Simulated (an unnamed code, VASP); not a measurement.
# CdS in two plane-wave programs, part 2 of 2

Wanted: the spread between two codes on one cell, functional and k mesh.

VASP 6.6.1 and the unnamed code.

So far: The structure; the unnamed code: single point, PBEsol.

The database entry behind the starting cell differs from later determinations by our own check (0.1 to 0.3 % short, probably kX units), so it need not match the best structure at ambient conditions.

**3. VASP: single point, PBEsol**

Level of this step: PBEsol; plane waves and PAW (S, Cd) (VASP).

The same cell, functional, mesh and smearing now go to VASP, with its own data sets and cutoff.

Lines of VASP's logs that name or quote its potential files are left out.

File INCAR:

```
SYSTEM = CdS
PREC = Normal
ENCUT = 300
EDIFF = 1E-06
NELM = 120
ISMEAR = 0
SIGMA = 0.05
LREAL = Auto
ALGO = Fast
GGA = PS
NBANDS = 109
LORBIT = 11
LWAVE = .FALSE.
LCHARG = .TRUE.
IDIPOL = 3
LDIPOL = .TRUE.
DIPOL = 0.5 0.5 0.392
LVHAR = .TRUE.
LVACPOTAV = .TRUE.
LELF = .TRUE.
NEDOS = 1500
```

File POSCAR:

```
CdS
1.0
    8.2307229330      0.0000000000      0.0000000000
   -4.1153614665      7.1280151515      0.0000000000
    0.0000000000      0.0000000000     23.3560232084
S Cd
8 8
Direct
    0.5000000000      0.0000000000      0.3121250500
    0.5000000000      0.5000000000      0.3121250500
    0.0000000000      0.0000000000      0.3121250500
    0.0000000000      0.5000000000      0.3121250500
    0.6666666700      0.8333333300      0.4680550582
    0.6666666700      0.3333333300      0.4680550582
    0.1666666700      0.8333333300      0.4680550582
    0.1666666700      0.3333333300      0.4680550582
    0.1666666700      0.8333333300      0.3480919900
    0.1666666700      0.3333333300      0.3480919900
    0.6666666700      0.8333333300      0.3480919900
    0.6666666700      0.3333333300      0.3480919900
    0.3333333300      0.6666666700      0.4400425917
    0.3333333300      0.1666666700      0.4400425917
    0.8333333300      0.6666666700      0.4400425917
    0.8333333300      0.1666666700      0.4400425917
```

File KPOINTS:

```
Automatic mesh
0
Gamma
2 2 1
0 0 0
```

PAW data sets: S and Cd (PBE family, release 64).

Run with:

```console
mpirun -np 4 vasp_std
```

Numbers of over 12 decimals in the logs are rounded to 6 here.

The log of the run:

```text
[banner, memory and clock lines left out]
running    4 mpi-ranks, on    1 nodes
 distrk:  each k-point on    4 cores,    1 groups
 distr:  one band on    1 cores,    4 groups

 POSCAR found type information on POSCAR S Cd
 POSCAR found :  2 types and      16 ions
|                                                                             |
|               ----> ADVICE to this user running VASP <----                  |
|                                                                             |
|     You enforced a specific xc type in the INCAR file but a different       |
|     [... a line on the potential file left out ...]
|     I HOPE YOU KNOW WHAT YOU ARE DOING!                                     |
|                                                                             |

 LDA part: xc-table for (Slater+PW92), standard interpolation
|                                                                             |
|           W    W    AA    RRRRR   N    N  II  N    N   GGGG   !!!           |
|           W    W   A  A   R    R  NN   N  II  NN   N  G    G  !!!           |
|           W    W  A    A  R    R  N N  N  II  N N  N  G       !!!           |
|           W WW W  AAAAAA  RRRRR   N  N N  II  N  N N  G  GGG   !            |
|           WW  WW  A    A  R   R   N   NN  II  N   NN  G    G                |
|           W    W  A    A  R    R  N    N  II  N    N   GGGG   !!!           |
|                                                                             |
|     The number of bands has been changed from the values supplied in        |
|     The orbitals not found in the WAVECAR file will be initialized with     |
|     random numbers, which is usually adequate. For correlated               |
|     calculations, however, you should redo the groundstate calculation.     |
|     I found NBANDS = 109. Now, NBANDS = 112.                                |
|                                                                             |

 POSCAR, INCAR and KPOINTS ok, starting setup
 FFT: planning ... GRIDC
 FFT: planning ... GRID_SOFT
 FFT: planning ... GRID
 WAVECAR not read
 entering main loop
       N       E                     dE             d eps       ncg     rms          rms(c)
DAV:   1     0.844704937866E+03    0.84470E+03   -0.41842E+04   480   0.642E+02
DAV:   2     0.286252134250E+02   -0.81608E+03   -0.78471E+03   568   0.204E+02
DAV:   3    -0.530277330981E+02   -0.81653E+02   -0.80322E+02   536   0.600E+01
DAV:   4    -0.553434545441E+02   -0.23157E+01   -0.23077E+01   536   0.105E+01
DAV:   5    -0.553882866676E+02   -0.44832E-01   -0.44827E-01   528   0.146E+00    0.222E+01
RMM:   6    -0.503307803655E+02    0.50575E+01   -0.92205E+00   487   0.696E+00    0.186E+01
RMM:   7    -0.501237157933E+02    0.20706E+00   -0.18806E+00   528   0.272E+00    0.635E+00
RMM:   8    -0.500602598881E+02    0.63456E-01   -0.15119E-01   547   0.106E+00    0.145E+00
RMM:   9    -0.500617600857E+02   -0.15002E-02   -0.35966E-02   570   0.481E-01    0.456E-01
RMM:  10    -0.500630543070E+02   -0.12942E-02   -0.56422E-03   566   0.213E-01    0.271E-01
RMM:  11    -0.500651748158E+02   -0.21205E-02   -0.25428E-03   542   0.127E-01    0.160E-01
RMM:  12    -0.500653468135E+02   -0.17200E-03   -0.56667E-04   557   0.616E-02    0.573E-02
RMM:  13    -0.500655011258E+02   -0.15431E-03   -0.14575E-04   612   0.310E-02    0.764E-02
RMM:  14    -0.500655004938E+02    0.63201E-06   -0.28062E-05   592   0.121E-02    0.768E-02
RMM:  15    -0.500657326833E+02   -0.23219E-03   -0.27110E-05   553   0.109E-02    0.424E-02
RMM:  16    -0.500661258185E+02   -0.39314E-03   -0.70297E-05   582   0.134E-02    0.471E-02
RMM:  17    -0.500663604155E+02   -0.23460E-03   -0.14195E-05   503   0.674E-03    0.432E-02
RMM:  18    -0.500665020490E+02   -0.14163E-03   -0.75341E-06   490   0.452E-03    0.403E-02
RMM:  19    -0.500665909595E+02   -0.88911E-04   -0.17181E-05   543   0.655E-03    0.292E-02
RMM:  20    -0.500666228284E+02   -0.31869E-04   -0.27336E-06   466   0.283E-03    0.329E-02
RMM:  21    -0.500666276083E+02   -0.47799E-05   -0.80134E-07   421   0.162E-03    0.368E-02
RMM:  22    -0.500666299588E+02   -0.23505E-05   -0.92367E-07   391   0.184E-03    0.409E-02
RMM:  23    -0.500666307127E+02   -0.75390E-06   -0.23209E-07   287   0.916E-04
|                                                                             |
|           W    W    AA    RRRRR   N    N  II  N    N   GGGG   !!!           |
|           W    W   A  A   R    R  NN   N  II  NN   N  G    G  !!!           |
|           W    W  A    A  R    R  N N  N  II  N N  N  G       !!!           |
|           W WW W  AAAAAA  RRRRR   N  N N  II  N  N N  G  GGG   !            |
|           WW  WW  A    A  R   R   N   NN  II  N   NN  G    G                |
|           W    W  A    A  R    R  N    N  II  N    N   GGGG   !!!           |
|                                                                             |
|     Did not find any points to average over, which means that no vacuum     |
|     field-free region was found. Please increase the size of  your cell     |
|     in the dimension of the dipole correction to obtain accurate            |
|     workfunction values.                                                    |
|                                                                             |

   1 F= -.50066631E+02 E0= -.50066631E+02  d E =-.530733E-11
```

From OUTCAR (step 3):

```text
ion  position               nearest neighbor table
   1  0.500  0.000  0.312-   9 2.52  12 2.52  11 2.52
   2  0.500  0.500  0.312-  10 2.52  11 2.52  12 2.52
   3  0.000  0.000  0.312-  11 2.52  10 2.52   9 2.52
   4  0.000  0.500  0.312-  12 2.52   9 2.52  10 2.52
   5  0.667  0.833  0.468-  15 2.46  13 2.46  16 2.46  11 2.80
   6  0.667  0.333  0.468-  16 2.46  14 2.46  15 2.46  12 2.80
   7  0.167  0.833  0.468-  13 2.46  15 2.46  14 2.46   9 2.80
   8  0.167  0.333  0.468-  14 2.46  16 2.46  13 2.46  10 2.80
   9  0.167  0.833  0.348-   1 2.52   4 2.52   3 2.52   7 2.80  13 3.20  15 3.20  14 3.20
  10  0.167  0.333  0.348-   2 2.52   3 2.52   4 2.52   8 2.80  14 3.20  16 3.20  13 3.20
  11  0.667  0.833  0.348-   3 2.52   2 2.52   1 2.52   5 2.80  15 3.20  13 3.20  16 3.20
  12  0.667  0.333  0.348-   4 2.52   1 2.52   2 2.52   6 2.80  16 3.20  14 3.20  15 3.20
  13  0.333  0.667  0.440-   7 2.46   5 2.46   8 2.46   9 3.20  11 3.20  10 3.20
  14  0.333  0.167  0.440-   8 2.46   6 2.46   7 2.46  10 3.20  12 3.20   9 3.20
  15  0.833  0.667  0.440-   5 2.46   7 2.46   6 2.46  11 3.20   9 3.20  12 3.20
  16  0.833  0.167  0.440-   6 2.46   8 2.46   5 2.46  12 3.20  10 3.20  11 3.20

  LATTYP: Found a hexagonal cell.
 ALAT       =     8.2307229330
 C/A-ratio  =     2.8376636413

 Subroutine GETGRP returns: Found  6 space group operations
 (whereof  6 operations were pure point group operations)

The static configuration has the point symmetry C_3v.

 Found      2 irreducible k-points:

   k-points           NKPTS =      2   k-points in BZ     NKDIM =      2   number of bands    NBANDS=    112

   dimension x,y,z NGX =    36 NGY =   36 NGZ =  100
   dimension x,y,z NGXF=    72 NGYF=   72 NGZF=  200

   ENCUT  =  300.0 eV  22.05 Ry    4.70 a.u.  11.62 11.62 32.98*2*pi/ulx,y,z

   NELECT =     144.0000    total number of electrons

 k-points in reciprocal lattice and weights: Automatic mesh
   0.00000000  0.00000000  0.00000000       0.250
   0.50000000 -0.00000000  0.00000000       0.750

 dipolmoment           0.000000      0.000000     -0.414415 electrons x Angstroem

 average (electrostatic) potential at core
       1 -93.9565       2 -93.9565       3 -93.9565       4 -93.9565       5 -95.0502
       6 -95.0502       7 -95.0502       8 -95.0502       9 -44.2994      10 -44.2994
      11 -44.2994      12 -44.2994      13 -45.1982      14 -45.1982      15 -45.1982
      16 -45.1982

 E-fermi :  -3.5505

 k-point     1 :       0.0000    0.0000    0.0000
  band No.  band energies     occupation
    ...
     68      -4.6196      2.00000
     69      -4.6196      2.00000
     70      -4.6017      2.00000
     71      -3.7834      2.00000
     72      -3.7834      2.00000
     73      -2.7414      0.00000
     74      -1.8514      0.00000
     75      -1.8514      0.00000
     76      -1.8514      0.00000
     77      -1.3992      0.00000
    ...

 k-point     2 :       0.5000   -0.0000    0.0000
  band No.  band energies     occupation
    ...
     68      -4.5250      2.00000
     69      -4.4513      2.00000
     70      -4.4513      2.00000
     71      -4.3055      2.00000
     72      -4.3055      2.00000
     73      -1.6880      0.00000
     74      -1.6880      0.00000
     75      -1.3350      0.00000
     76      -1.3350      0.00000
     77      -0.2661      0.00000
    ...

  Total        0.8390443      0.8390443     -2.3069400      0.0000000      0.0000000     -0.0000000
  in kB        0.9810474      0.9810474     -2.6973754      0.0000000      0.0000000     -0.0000000
  external PRESSURE =      -0.2450935 kB  Pullay stress =       0.0000000 kB

  energy-cutoff  :      300.00
  volume of cell :     1370.27
      direct lattice vectors                 reciprocal lattice vectors
     8.230722933  0.000000000  0.000000000     0.121496011  0.070145754  0.000000000
    -4.115361466  7.128015151  0.000000000     0.000000000  0.140291509  0.000000000
     0.000000000  0.000000000 23.356023208     0.000000000  0.000000000  0.042815508

 POSITION                                       TOTAL-FORCE (eV/Angst)
 -----------------------------------------------------------------------------------
      4.11536      0.00000      7.29000        -0.000000      0.000000      0.598666
      2.05768      3.56401      7.29000        -0.000000      0.000000      0.598666
      0.00000      0.00000      7.29000        -0.000000     -0.000000      0.598666
     -2.05768      3.56401      7.29000        -0.000000      0.000000      0.598666
      2.05768      5.94001     10.93190         0.000000     -0.000000     -0.001410
      4.11536      2.37601     10.93190         0.000000     -0.000000     -0.001410
     -2.05768      5.94001     10.93190         0.000000     -0.000000     -0.001410
      0.00000      2.37601     10.93190         0.000000      0.000000     -0.001410
     -2.05768      5.94001      8.13004        -0.000000      0.000000     -0.594638
      0.00000      2.37601      8.13004        -0.000000      0.000000     -0.594638
      2.05768      5.94001      8.13004        -0.000000      0.000000     -0.594638
      4.11536      2.37601      8.13004        -0.000000      0.000000     -0.594638
     -0.00000      4.75201     10.27764         0.000000     -0.000000     -0.002618
      2.05768      1.18800     10.27764        -0.000000      0.000000     -0.002618
      4.11536      4.75201     10.27764        -0.000000     -0.000000     -0.002618
      6.17304      1.18800     10.27764         0.000000      0.000000     -0.002618
 -----------------------------------------------------------------------------------
    total drift:                               -0.000255     -0.000260      0.076141

  FREE ENERGIE OF THE ION-ELECTRON SYSTEM (eV)
  ---------------------------------------------------
  free  energy   TOTEN  =       -50.0666307127 eV

  energy  without entropy=      -50.0666307127  energy(sigma->0) =      -50.06663071

 vacuum level on the upper side and lower side of the slab         1.488         2.764

 total charge
# of ion       s       p       d       tot
------------------------------------------
    1        1.338   2.314   0.000   3.653
    2        1.338   2.314   0.000   3.653
    3        1.338   2.314   0.000   3.653
    4        1.338   2.314   0.000   3.653
    5        1.331   2.359   0.000   3.691
    6        1.331   2.359   0.000   3.691
    7        1.331   2.359   0.000   3.691
    8        1.331   2.359   0.000   3.691
    9        0.446   0.338   9.514  10.299
   10        0.446   0.338   9.514  10.299
   11        0.446   0.338   9.514  10.299
   12        0.446   0.338   9.514  10.299
   13        0.445   0.320   9.529  10.294
   14        0.445   0.320   9.529  10.294
   15        0.445   0.320   9.529  10.294
   16        0.445   0.320   9.529  10.294
--------------------------------------------------
tot         14.243  21.330  76.173 111.746
```

**4. Comparison**

Known differences besides the PAW data sets themselves: the data sets hold 208 valence electrons in the unnamed code (default PAW (the set named soft_2) files) and 144 in VASP; the cutoff is 420 eV in the unnamed code and 300 eV in VASP (PREC = Normal, projectors in real space); the unnamed code makes its cores anew for this functional, VASP keeps those of its PBE data sets; VASP leaves aspherical gradient terms in its spheres out (LASPH is not set), the unnamed code keeps them. Total energies have different zeros and are not compared.

Both answers:

| quantity | unnamed code | VASP | difference |
| --- | --- | --- | --- |
| gap on the k mesh (eV) | 1.043 | 1.042 | +0.001 |

Forces on 10 of the 16 atoms, picked by the larger force of the two programs (eV/Å; atoms numbered as in POSCAR):

| atom | unnamed code x, y, z | VASP x, y, z |
| --- | --- | --- |
| S1 | 0.000, 0.000, 0.649 | 0.000, 0.000, 0.599 |
| S2 | 0.000, 0.000, 0.649 | 0.000, 0.000, 0.599 |
| S3 | 0.000, 0.000, 0.649 | 0.000, 0.000, 0.599 |
| S4 | 0.000, 0.000, 0.649 | 0.000, 0.000, 0.599 |
| S6 | 0.000, 0.000, -0.057 | 0.000, 0.000, -0.001 |
| S8 | 0.000, 0.000, -0.057 | 0.000, 0.000, -0.001 |
| Cd9 | 0.000, 0.000, -0.628 | 0.000, 0.000, -0.595 |
| Cd10 | 0.000, 0.000, -0.628 | 0.000, 0.000, -0.595 |
| Cd11 | 0.000, 0.000, -0.628 | 0.000, 0.000, -0.595 |
| Cd12 | 0.000, 0.000, -0.628 | 0.000, 0.000, -0.595 |

The forces differ by 26 meV/Å r.m.s., which is 10.8 % of the r.m.s. force of 0.24 eV/Å (both taken over all components).

**5. Looking for the cause**

The difference is large enough to ask for its cause, so further runs change the set-up of one program at a time, as the table lists.

| run | r.m.s. force difference (% of the r.m.s. force) |
| --- | --- |
| as above | 11 |
| cores kept as stored, as VASP does, whose cores stay as stored | 10 |
| unnamed code's larger PAW set (cutoff 620 eV) | 10.0 |
| norm-conserving potentials (cutoff 1388 eV) | 10 |

Wall times of the further runs, in the table's order: the unnamed code 3.8 s, the unnamed code 8.8 s and the unnamed code 31 s, on 4 threads of Intel Xeon Platinum 8581C at 2.10GHz (Emerald Rapids), shared host.

**6. Results**

| Item | Value |
| --- | --- |
| r.m.s. force difference (single point, PBEsol) | 11 % of the r.m.s. force |

**Reading.** The r.m.s. force difference is 11 % of the r.m.s. force (single point, PBEsol), beyond the 3 % picked in this series as the mark of a large difference. For single point, PBEsol: no further run halves the r.m.s. force difference; only the unnamed code's side was varied, and the unnamed code's runs with other potentials lie closer to each other than to VASP, which for this quantity points to VASP's side; this was not tested here. Differences of this kind measure data sets and numerical settings, not the functional's error against experiment.

[Lines on the potential files, build, host, timing and source positions are cut from VASP's logs without a mark.]

[Logs are printed without paths, hosts, clocks, repeated set-up lines and the standing remarks that a program may print on its own settings, such as how far it seeks lower states.]

[Hosts, paths, dates, database ids (printed as entryN), source tags and the programs' standing remarks are cut or masked in the printed files.]
